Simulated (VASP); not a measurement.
Input of a VASP 6.6.1 run:

File INCAR:

```
SYSTEM = SiOs
ADDGRID = .False.
ALGO = Normal
EDIFF = 1E-8
ENCUT = 900
ISIF = 2
ISMEAR = 0
LASPH = .True.
LCHARG = .False.
LMIXTAU = .True.
LREAL = .False.
LWAVE = .False.
METAGGA = R2SCAN
NBANDS = 13
NELM = 100
PREC = Accurate
SIGMA = 0.02
```

KPOINTS

```
k-points
0
Gamma
  9 9 9
  0 0 0
```

Contents of POSCAR:

```
SiOs
1.0
    2.9377890000      0.0000000000      0.0000000000
    0.0000000000      2.9377890000      0.0000000000
    0.0000000000      0.0000000000      2.9377890000
Os Si
1 1
Direct
    0.0000000000      0.0000000000      0.0000000000
    0.5000000000      0.5000000000      0.5000000000
```

Potentials or basis: VASP PAW PBE potentials, release 64 (Os, Si).

Command:

```console
$ cat potpaw_PBE.64/Os/POTCAR potpaw_PBE.64/Si/POTCAR > POTCAR
$ mpirun -np 1 vasp_std > vasp.out
```

Problem. What does it give for the band gap on the k mesh?

Solution. None (metal or under the smearing width).

Problem. What does it give for the pressure?

Solution. 1.1 GPa.

Caveat: the PAW data sets were made with another functional, which shifts forces and pressure a little. The run has no spin-orbit coupling, so splittings on Os are missing.

Cost: the r2SCAN single point behind this (2 atoms in its input) needed 1.9 min (wall time) on one MPI rank of Intel Xeon Platinum 8559C (Emerald Rapids). The host was shared with other jobs, which can slow a run.
